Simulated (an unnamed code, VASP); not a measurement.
# SiC (Moissanite) in two plane-wave programs, part 2 of 2

Aim: how closely do two programs agree when they are given the same cell, functional and k mesh? The cell is taken from a series of VASP runs on this material, whose earlier steps may have relaxed, scaled or displaced it; both programs get it as it stands.

VASP 6.6.1 and the unnamed code.

So far: The structure; the unnamed code: zone-centre phonons, r2SCAN.

**3. VASP: zone-centre phonons, r2SCAN**

Level of this step: r2SCAN; plane waves and PAW (Si, C) (VASP).

The same cell, functional, mesh and smearing now go to VASP, with its own data sets and cutoff.

Lines of VASP's logs that name or quote its potential files are left out.

INCAR reads:

```
SYSTEM = SiC
PREC = Accurate
ENCUT = 520
EDIFF = 1E-08
NELM = 100
ISMEAR = 0
SIGMA = 0.03
LREAL = .FALSE.
ALGO = Normal
METAGGA = R2SCAN
LASPH = .TRUE.
NBANDS = 14
LORBIT = 11
LWAVE = .FALSE.
LCHARG = .FALSE.
KPAR = 8
IBRION = 6
NFREE = 2
POTIM = 0.015
NSW = 1
ISIF = 2
```

POSCAR reads:

```
SiC
1.0
    3.0744448266      0.0000000000      0.0000000000
   -1.5372224133      2.6625473223      0.0000000000
    0.0000000000      0.0000000000      5.0469696062
Si C
2 2
Direct
    0.6666666667      0.3333333333      0.5045987408
    0.3333333333      0.6666666667      0.0045987408
    0.6666666667      0.3333333333      0.8804012592
    0.3333333333      0.6666666667      0.3804012592
```

KPOINTS reads:

```
Automatic mesh
0
Gamma
12 12 6
0 0 0
```

Potentials, in the order of the species: Si and C (PBE family, release 64).

The run is started by

```console
> mpirun -np 8 vasp_std
```

Numbers of over 12 decimals in the logs are rounded to 6 here.

The program printed:

```text
[banner, memory and clock lines left out]
running    8 mpi-ranks, on    1 nodes
 distrk:  each k-point on    1 cores,    8 groups
 distr:  one band on    1 cores,    1 groups

 POSCAR found type information on POSCAR SiC
 POSCAR found :  2 types and       4 ions
|                                                                             |
|           W    W    AA    RRRRR   N    N  II  N    N   GGGG   !!!           |
|           W    W   A  A   R    R  NN   N  II  NN   N  G    G  !!!           |
|           W    W  A    A  R    R  N N  N  II  N N  N  G       !!!           |
|           W WW W  AAAAAA  RRRRR   N  N N  II  N  N N  G  GGG   !            |
|           WW  WW  A    A  R   R   N   NN  II  N   NN  G    G                |
|           W    W  A    A  R    R  N    N  II  N    N   GGGG   !!!           |
|                                                                             |
|     For optimal performance we recommend to set                             |
|       NCORE = 2 up to number-of-cores-per-socket                            |
|     NCORE specifies how many cores store one orbital (NPAR=cpu/NCORE).      |
|     This setting can greatly improve the performance of VASP for DFT.       |
|     The default, NCORE=1 might be grossly inefficient on modern             |
|     multi-core architectures or massively parallel machines. Do your        |
|     Unfortunately you need to use the default for GW and RPA                |
|     calculations (for HF NCORE is supported but not extensively tested      |
|     yet).                                                                   |
|                                                                             |

|                                                                             |
|               ----> ADVICE to this user running VASP <----                  |
|                                                                             |
|     You enforced a specific xc type in the INCAR file but a different       |
|     [... a line on the potential file left out ...]
|     I HOPE YOU KNOW WHAT YOU ARE DOING!                                     |
|                                                                             |

 LDA part: xc-table for (None), standard interpolation
 POSCAR, INCAR and KPOINTS ok, starting setup
 FFT: planning ... GRIDC
 FFT: planning ... GRID_SOFT
 FFT: planning ... GRID
 WAVECAR not read
 entering main loop
       N       E                     dE             d eps       ncg     rms          rms(c)
DAV:   1     0.203514886668E+02    0.20351E+02   -0.74914E+03  2128   0.106E+03
DAV:   2    -0.418366799041E+02   -0.62188E+02   -0.57026E+02  3032   0.178E+02
DAV:   3    -0.446266391268E+02   -0.27900E+01   -0.27758E+01  2920   0.355E+01
DAV:   4    -0.446516512070E+02   -0.25012E-01   -0.25007E-01  2452   0.407E+00
DAV:   5    -0.446519602305E+02   -0.30902E-03   -0.30899E-03  2896   0.424E-01    0.130E+01
DAV:   6    -0.385470851567E+02    0.61049E+01   -0.70527E+00  2746   0.166E+01    0.742E+00
DAV:   7    -0.386167940757E+02   -0.69709E-01   -0.11913E+00  2976   0.685E+00    0.329E+00
DAV:   8    -0.386364038684E+02   -0.19610E-01   -0.27889E-02  2440   0.146E+00    0.543E-01
DAV:   9    -0.386378008820E+02   -0.13970E-02   -0.42101E-03  2782   0.527E-01    0.190E-01
DAV:  10    -0.386379210533E+02   -0.12017E-03   -0.23441E-04  2638   0.111E-01    0.379E-02
DAV:  11    -0.386379187879E+02    0.22654E-05   -0.46128E-05  2734   0.531E-02    0.828E-03
DAV:  12    -0.386379197418E+02   -0.95395E-06   -0.23840E-06  2698   0.126E-02    0.387E-03
DAV:  13    -0.386379196107E+02    0.13115E-06   -0.23073E-07  2818   0.308E-03    0.749E-04
DAV:  14    -0.386379196096E+02    0.11350E-08   -0.18300E-08  2156   0.986E-04
   1 F= -.38637920E+02 E0= -.38637920E+02  d E =-.208499E-22
[... from here on, the cycles between the ionic steps are left out ...]
   2 F= -.38635607E+02 E0= -.38635607E+02  d E =-.301345E-18
   3 F= -.38635607E+02 E0= -.38635607E+02  d E =-.301142E-18
   4 F= -.38634712E+02 E0= -.38634712E+02  d E =-.482336E-17
   5 F= -.38634796E+02 E0= -.38634796E+02  d E =-.370650E-11
   6 F= -.38635675E+02 E0= -.38635675E+02  d E =-.453954E-20
   7 F= -.38635675E+02 E0= -.38635675E+02  d E =-.454940E-20
   8 F= -.38635134E+02 E0= -.38635134E+02  d E =-.152395E-11
 Finite differences progress:
  Degree of freedom:   4/  4
  Displacement:        1/  2
  Total:               7/  8
 bond charge predicted
       N       E                     dE             d eps       ncg     rms          rms(c)
DAV:   1    -0.386364229031E+02   -0.12887E-02   -0.17590E+00  2824   0.103E+01    0.404E-01
DAV:   2    -0.386355945154E+02    0.82839E-03   -0.17431E-02  3832   0.113E+00    0.153E-01
DAV:   3    -0.386350467721E+02    0.54774E-03   -0.15764E-03  3630   0.359E-01    0.550E-02
DAV:   4    -0.386350537351E+02   -0.69630E-05   -0.43363E-04  3670   0.145E-01    0.321E-02
DAV:   5    -0.386350608934E+02   -0.71584E-05   -0.18916E-05  3646   0.358E-02    0.809E-03
DAV:   6    -0.386350610646E+02   -0.17117E-06   -0.29529E-06  3688   0.144E-02    0.228E-03
DAV:   7    -0.386350611346E+02   -0.69955E-07   -0.21441E-07  3384   0.388E-03    0.158E-03
DAV:   8    -0.386350611231E+02    0.11446E-07   -0.49446E-08  3798   0.214E-03    0.528E-04
DAV:   9    -0.386350611222E+02    0.91086E-09   -0.14293E-08  2132   0.117E-03
   9 F= -.38635061E+02 E0= -.38635061E+02  d E =-.177588E-17
 Finite differences progress:
  Degree of freedom:   4/  4
  Displacement:        2/  2
  Total:               8/  8
```

OUTCAR, selected parts (step 3):

```text
ion  position               nearest neighbor table
   1  0.667  0.333  0.505-   4 1.88   4 1.88   4 1.88   3 1.90   2 3.09   2 3.09   2 3.09   2 3.09
                             2 3.09   2 3.09
   2  0.333  0.667  0.005-   3 1.88   3 1.88   3 1.88   4 1.90   1 3.09   1 3.09   1 3.09   1 3.09
                             1 3.09   1 3.09
   3  0.667  0.333  0.880-   2 1.88   2 1.88   2 1.88   1 1.90
   4  0.333  0.667  0.380-   1 1.88   1 1.88   1 1.88   2 1.90

  LATTYP: Found a hexagonal cell.
 ALAT       =     3.0744448266
 C/A-ratio  =     1.6415873079

 Subroutine GETGRP returns: Found 12 space group operations
 (whereof  6 operations were pure point group operations)

The static configuration has the point symmetry C_3v.
 The point group associated with its full space group is C_6v.

 Found     76 irreducible k-points:

   k-points           NKPTS =     76   k-points in BZ     NKDIM =     76   number of bands    NBANDS=     14

   dimension x,y,z NGX =    24 NGY =   24 NGZ =   40
   dimension x,y,z NGXF=    48 NGYF=   48 NGZF=   80

   ENCUT  =  520.0 eV  38.22 Ry    6.18 a.u.   5.72  5.72  9.38*2*pi/ulx,y,z

   NELECT =      16.0000    total number of electrons

 k-points in reciprocal lattice and weights: Automatic mesh
   0.00000000  0.00000000  0.00000000       0.001
   0.08333333  0.00000000  0.00000000       0.007
   0.16666667  0.00000000  0.00000000       0.007
   0.25000000  0.00000000  0.00000000       0.007
   0.33333333  0.00000000  0.00000000       0.007
   0.41666667 -0.00000000  0.00000000       0.007
   0.50000000  0.00000000  0.00000000       0.003
   0.08333333  0.08333333  0.00000000       0.007
   0.16666667  0.08333333  0.00000000       0.014
[...]
13      16.7120      0.00000
    ...

 k-point     3 :       0.1667    0.0000    0.0000
  band No.  band energies     occupation
    ...
      4       4.5494      2.00000
      5       6.0664      2.00000
      6       6.5224      2.00000
      7       7.6235      2.00000
      8       7.8761      2.00000
      9      13.5583      0.00000
     10      15.5183      0.00000
     11      15.8670      0.00000
     12      16.1258      0.00000
     13      16.1611      0.00000
    ...

 k-point     4 :       0.2500    0.0000    0.0000
  band No.  band energies     occupation
    ...
      4       2.8749      2.00000
      5       5.0702      2.00000
      6       5.5246      2.00000
      7       7.0650      2.00000
      8       7.5425      2.00000
      9      12.7039      0.00000
     10      14.5210      0.00000
     11      16.0368      0.00000
     12      16.3408      0.00000
     13      16.8950      0.00000
    ...

 k-point     5 :       0.3333    0.0000    0.0000
  band No.  band energies     occupation
    ...
      4       1.7264      2.00000
      5       3.5995      2.00000
      6       5.0758      2.00000
      7       6.2314      2.00000
      8       7.2220      2.00000
      9      12.0009      0.00000
     10      13.5242      0.00000
     11      15.9674      0.00000
     12      16.1049      0.00000
     13      17.3384      0.00000
    ...

  Total       -0.0663166     -0.0663166      0.1409443      0.0000000      0.0000000      0.0000000
  in kB       -2.5718055     -2.5718055      5.4659199      0.0000000      0.0000000      0.0000000
  external PRESSURE =       0.1074363 kB  Pullay stress =       0.0000000 kB

  energy-cutoff  :      520.00
  volume of cell :       41.31
      direct lattice vectors                 reciprocal lattice vectors
     3.074444827  0.000000000  0.000000000     0.325261976  0.187790090  0.000000000
    -1.537222413  2.662547322  0.000000000     0.000000000  0.375580179  0.000000000
     0.000000000  0.000000000  5.046969606     0.000000000  0.000000000  0.198138701

 POSITION                                       TOTAL-FORCE (eV/Angst)
 -----------------------------------------------------------------------------------
      1.53722      0.88752      2.54669        -0.000000      0.000000     -0.136873
     -0.00000      1.77503      0.02321        -0.000000      0.000000     -0.148356
      1.53722      0.88752      4.42836         0.000000      0.000000      0.384504
     -0.00000      1.77503      1.91987         0.000000      0.000000     -0.099275
 -----------------------------------------------------------------------------------
    total drift:                                0.000000     -0.000000      0.000349

  FREE ENERGIE OF THE ION-ELECTRON SYSTEM (eV)
  ---------------------------------------------------
  free  energy   TOTEN  =       -38.6350611222 eV

  energy  without entropy=      -38.6350611222  energy(sigma->0) =      -38.63506112

 Eigenvectors and eigenvalues of the dynamical matrix
 ----------------------------------------------------

   1 f  =   25.408022 THz   159.643308 2PiTHz  847.520371 cm-1   105.079086 meV
             X         Y         Z           dx          dy          dz
      1.537222  0.887516  2.546695     0.000000    0.000000   -0.034862
     -0.000000  1.775032  0.023210     0.000000    0.000000    0.034862
      1.537222  0.887516  4.443358    -0.000000   -0.000000   -0.706247
     -0.000000  1.775032  1.919874    -0.000000   -0.000000    0.706247

   2 f  =   24.052282 THz   151.124942 2PiTHz  802.297755 cm-1    99.472199 meV
             X         Y         Z           dx          dy          dz
      1.537222  0.887516  2.546695     0.386996   -0.000002   -0.000000
     -0.000000  1.775032  0.023210     0.386996   -0.000002   -0.000000
      1.537222  0.887516  4.443358    -0.591806    0.000003   -0.000000
     -0.000000  1.775032  1.919874    -0.591806    0.000003   -0.000000

   3 f  =   24.052282 THz   151.124942 2PiTHz  802.297755 cm-1    99.472199 meV
             X         Y         Z           dx          dy          dz
      1.537222  0.887516  2.546695    -0.000002   -0.386996   -0.000000
     -0.000000  1.775032  0.023210    -0.000002   -0.386996   -0.000000
      1.537222  0.887516  4.443358     0.000003    0.591806    0.000000
     -0.000000  1.775032  1.919874     0.000003    0.591806    0.000000

   4 f  =   23.177136 THz   145.626242 2PiTHz  773.106049 cm-1    95.852891 meV
             X         Y         Z           dx          dy          dz
      1.537222  0.887516  2.546695    -0.000000   -0.000000   -0.387005
     -0.000000  1.775032  0.023210     0.000000    0.000000   -0.387005
      1.537222  0.887516  4.443358    -0.000000   -0.000000    0.591800
     -0.000000  1.775032  1.919874     0.000000    0.000000    0.591800

   5 f  =   22.927434 THz   144.057316 2PiTHz  764.776877 cm-1    94.820205 meV
             X         Y         Z           dx          dy          dz
      1.537222  0.887516  2.546695     0.359026    0.000001    0.000000
     -0.000000  1.775032  0.023210    -0.359026   -0.000001   -0.000000
      1.537222  0.887516  4.443358     0.609180    0.000002    0.000000
     -0.000000  1.775032  1.919874    -0.609180   -0.000002    0.000000

   6 f  =   22.927434 THz   144.057316 2PiTHz  764.776877 cm-1    94.820205 meV
             X         Y         Z           dx          dy          dz
      1.537222  0.887516  2.546695     0.000001   -0.359026    0.000000
     -0.000000  1.775032  0.023210    -0.000001    0.359026    0.000000
      1.537222  0.887516  4.443358     0.000002   -0.609180   -0.000000
     -0.000000  1.775032  1.919874    -0.000002    0.609180   -0.000000

   7 f  =   18.112694 THz   113.805410 2PiTHz  604.174424 cm-1    74.908048 meV
             X         Y         Z           dx          dy          dz
      1.537222  0.887516  2.546695     0.000000   -0.000000    0.706247
     -0.000000  1.775032  0.023210    -0.000000    0.000000   -0.706247
      1.537222  0.887516  4.443358     0.000000   -0.000000   -0.034862
     -0.000000  1.775032  1.919874     0.000000    0.000000    0.034862

   8 f  =    8.136185 THz    51.121159 2PiTHz  271.393925 cm-1    33.648543 meV
             X         Y         Z           dx          dy          dz
      1.537222  0.887516  2.546695    -0.609180   -0.000001    0.000000
     -0.000000  1.775032  0.023210     0.609180    0.000001    0.000000
      1.537222  0.887516  4.443358     0.359026    0.000000   -0.000000
     -0.000000  1.775032  1.919874    -0.359026   -0.000000    0.000000

   9 f  =    8.136185 THz    51.121159 2PiTHz  271.393925 cm-1    33.648543 meV
             X         Y         Z           dx          dy          dz
      1.537222  0.887516  2.546695    -0.000001    0.609180   -0.000000
     -0.000000  1.775032  0.023210     0.000001   -0.609180   -0.000000
      1.537222  0.887516  4.443358     0.000000   -0.359026   -0.000000
     -0.000000  1.775032  1.919874    -0.000000    0.359026   -0.000000

  10 f/i=    0.000243 THz     0.001526 2PiTHz    0.008103 cm-1     0.001005 meV
             X         Y         Z           dx          dy          dz
      1.537222  0.887516  2.546695    -0.000000   -0.000000    0.591800
     -0.000000  1.775032  0.023210    -0.000000   -0.000000    0.591800
      1.537222  0.887516  4.443358    -0.000000   -0.000000    0.387005
     -0.000000  1.775032  1.919874    -0.000000   -0.000000    0.387005

  11 f/i=    0.000656 THz     0.004124 2PiTHz    0.021893 cm-1     0.002714 meV
             X         Y         Z           dx          dy          dz
      1.537222  0.887516  2.546695     0.281046   -0.520814   -0.000000
     -0.000000  1.775032  0.023210     0.281046   -0.520814   -0.000000
      1.537222  0.887516  4.443358     0.183782   -0.340572   -0.000000
     -0.000000  1.775032  1.919874     0.183782   -0.340572   -0.000000

  12 f/i=    0.000656 THz     0.004124 2PiTHz    0.021893 cm-1     0.002714 meV
             X         Y         Z           dx          dy          dz
      1.537222  0.887516  2.546695    -0.520814   -0.281046   -0.000000
     -0.000000  1.775032  0.023210    -0.520814   -0.281046   -0.000000
      1.537222  0.887516  4.443358    -0.340572   -0.183782   -0.000000
     -0.000000  1.775032  1.919874    -0.340572   -0.183782   -0.000000

 ELASTIC MODULI CONTR FROM IONIC RELAXATION (kBar)
 Direction    XX          YY          ZZ          XY          YZ          ZX
 --------------------------------------------------------------------------------
 XX        -420.6084    240.6001    170.3912     -0.0000     -0.0000     -0.0000
 YY         240.6001   -420.6084    170.3912      0.0000      0.0000      0.0000
 ZZ         170.3912    170.3912   -322.5757     -0.0000      0.0000      0.0000
 XY          -0.0000      0.0000     -0.0000   -330.6042      0.0000     -0.0000
 YZ           0.0000      0.0000      0.0000      0.0000   -116.6881      0.0000
 ZX          -0.0000      0.0000      0.0000      0.0000      0.0000   -116.6880
 --------------------------------------------------------------------------------

 total charge
# of ion       s       p       d       tot
------------------------------------------
    1        0.703   0.977   0.000   1.680
    2        0.703   0.977   0.000   1.680
    3        0.851   1.718   0.000   2.568
    4        0.851   1.718   0.000   2.568
--------------------------------------------------
tot          3.107   5.389   0.000   8.496

[... 1 further part left out ...]
```

CONTCAR:

```
SiC
   1.00000000000000
     3.0744448266000002    0.0000000000000000    0.0000000000000000
    -1.5372224133000001    2.6625473223000000    0.0000000000000000
     0.0000000000000000    0.0000000000000000    5.0469696062000002
  Si              C
     2     2
Direct
     0.6666666667000030    0.3333333332999970    0.5045987407999988
     0.3333333332999970    0.6666666667000030    0.0045987407999988
     0.6666666667000030    0.3333333332999970    0.8774291786902271
     0.3333333332999970    0.6666666667000030    0.3804012591999992
```

The last energy, forces, stress and levels in OUTCAR belong to the last displaced cell, not to the cell of POSCAR.

**4. Side by side**

Known differences besides the potentials themselves: VASP keeps PBE cores, the unnamed code makes them for the functional; the cutoff is 500 eV in the unnamed code and 520 eV in VASP; VASP uses finite displacements, the unnamed code perturbation theory. Total energies have different zeros and are not compared.

The two programs side by side:

| quantity | unnamed code | VASP | difference |
| --- | --- | --- | --- |
| optical mode 1 to 2 (cm⁻¹) | 270.7 | 271.4 | -0.27 % |
| optical mode 3 (cm⁻¹) | 605.2 | 604.2 | +0.16 % |
| optical mode 4 to 5 (cm⁻¹) | 765.4 | 764.8 | +0.08 % |
| optical mode 6 (cm⁻¹) | 773.7 | 773.1 | +0.08 % |
| optical mode 7 to 8 (cm⁻¹) | 803.2 | 802.3 | +0.11 % |
| optical mode 9 (cm⁻¹) | 847.1 | 847.5 | -0.05 % |

Modes are paired by rising frequency and degeneracy, not by their patterns, so a pair may still set unlike modes beside each other.

**5. Outcome**

| Item | Value |
| --- | --- |
| r.m.s. difference of the optical zone-centre modes, each program's sorted by frequency (zone-centre phonons, r2SCAN) | 0.73 cm⁻¹ |

The r.m.s. difference of the optical zone-centre modes, each program's sorted by frequency is 0.73 cm⁻¹ (zone-centre phonons, r2SCAN). 1 further run of this series is not shown here. Such differences can come from data sets, numerical settings and the points named under the comparisons, not from the functional's error against experiment.

[Lines on the potential files, build, host, timing and source positions are cut from VASP's logs without a mark.]

[Logs are printed without paths, hosts, clocks, repeated set-up lines and the standing remarks that a program may print on its own settings, such as how far it seeks lower states.]

[Hosts, paths, dates, database ids (printed as entryN), source tags and the programs' standing remarks are cut or masked in the printed files.]
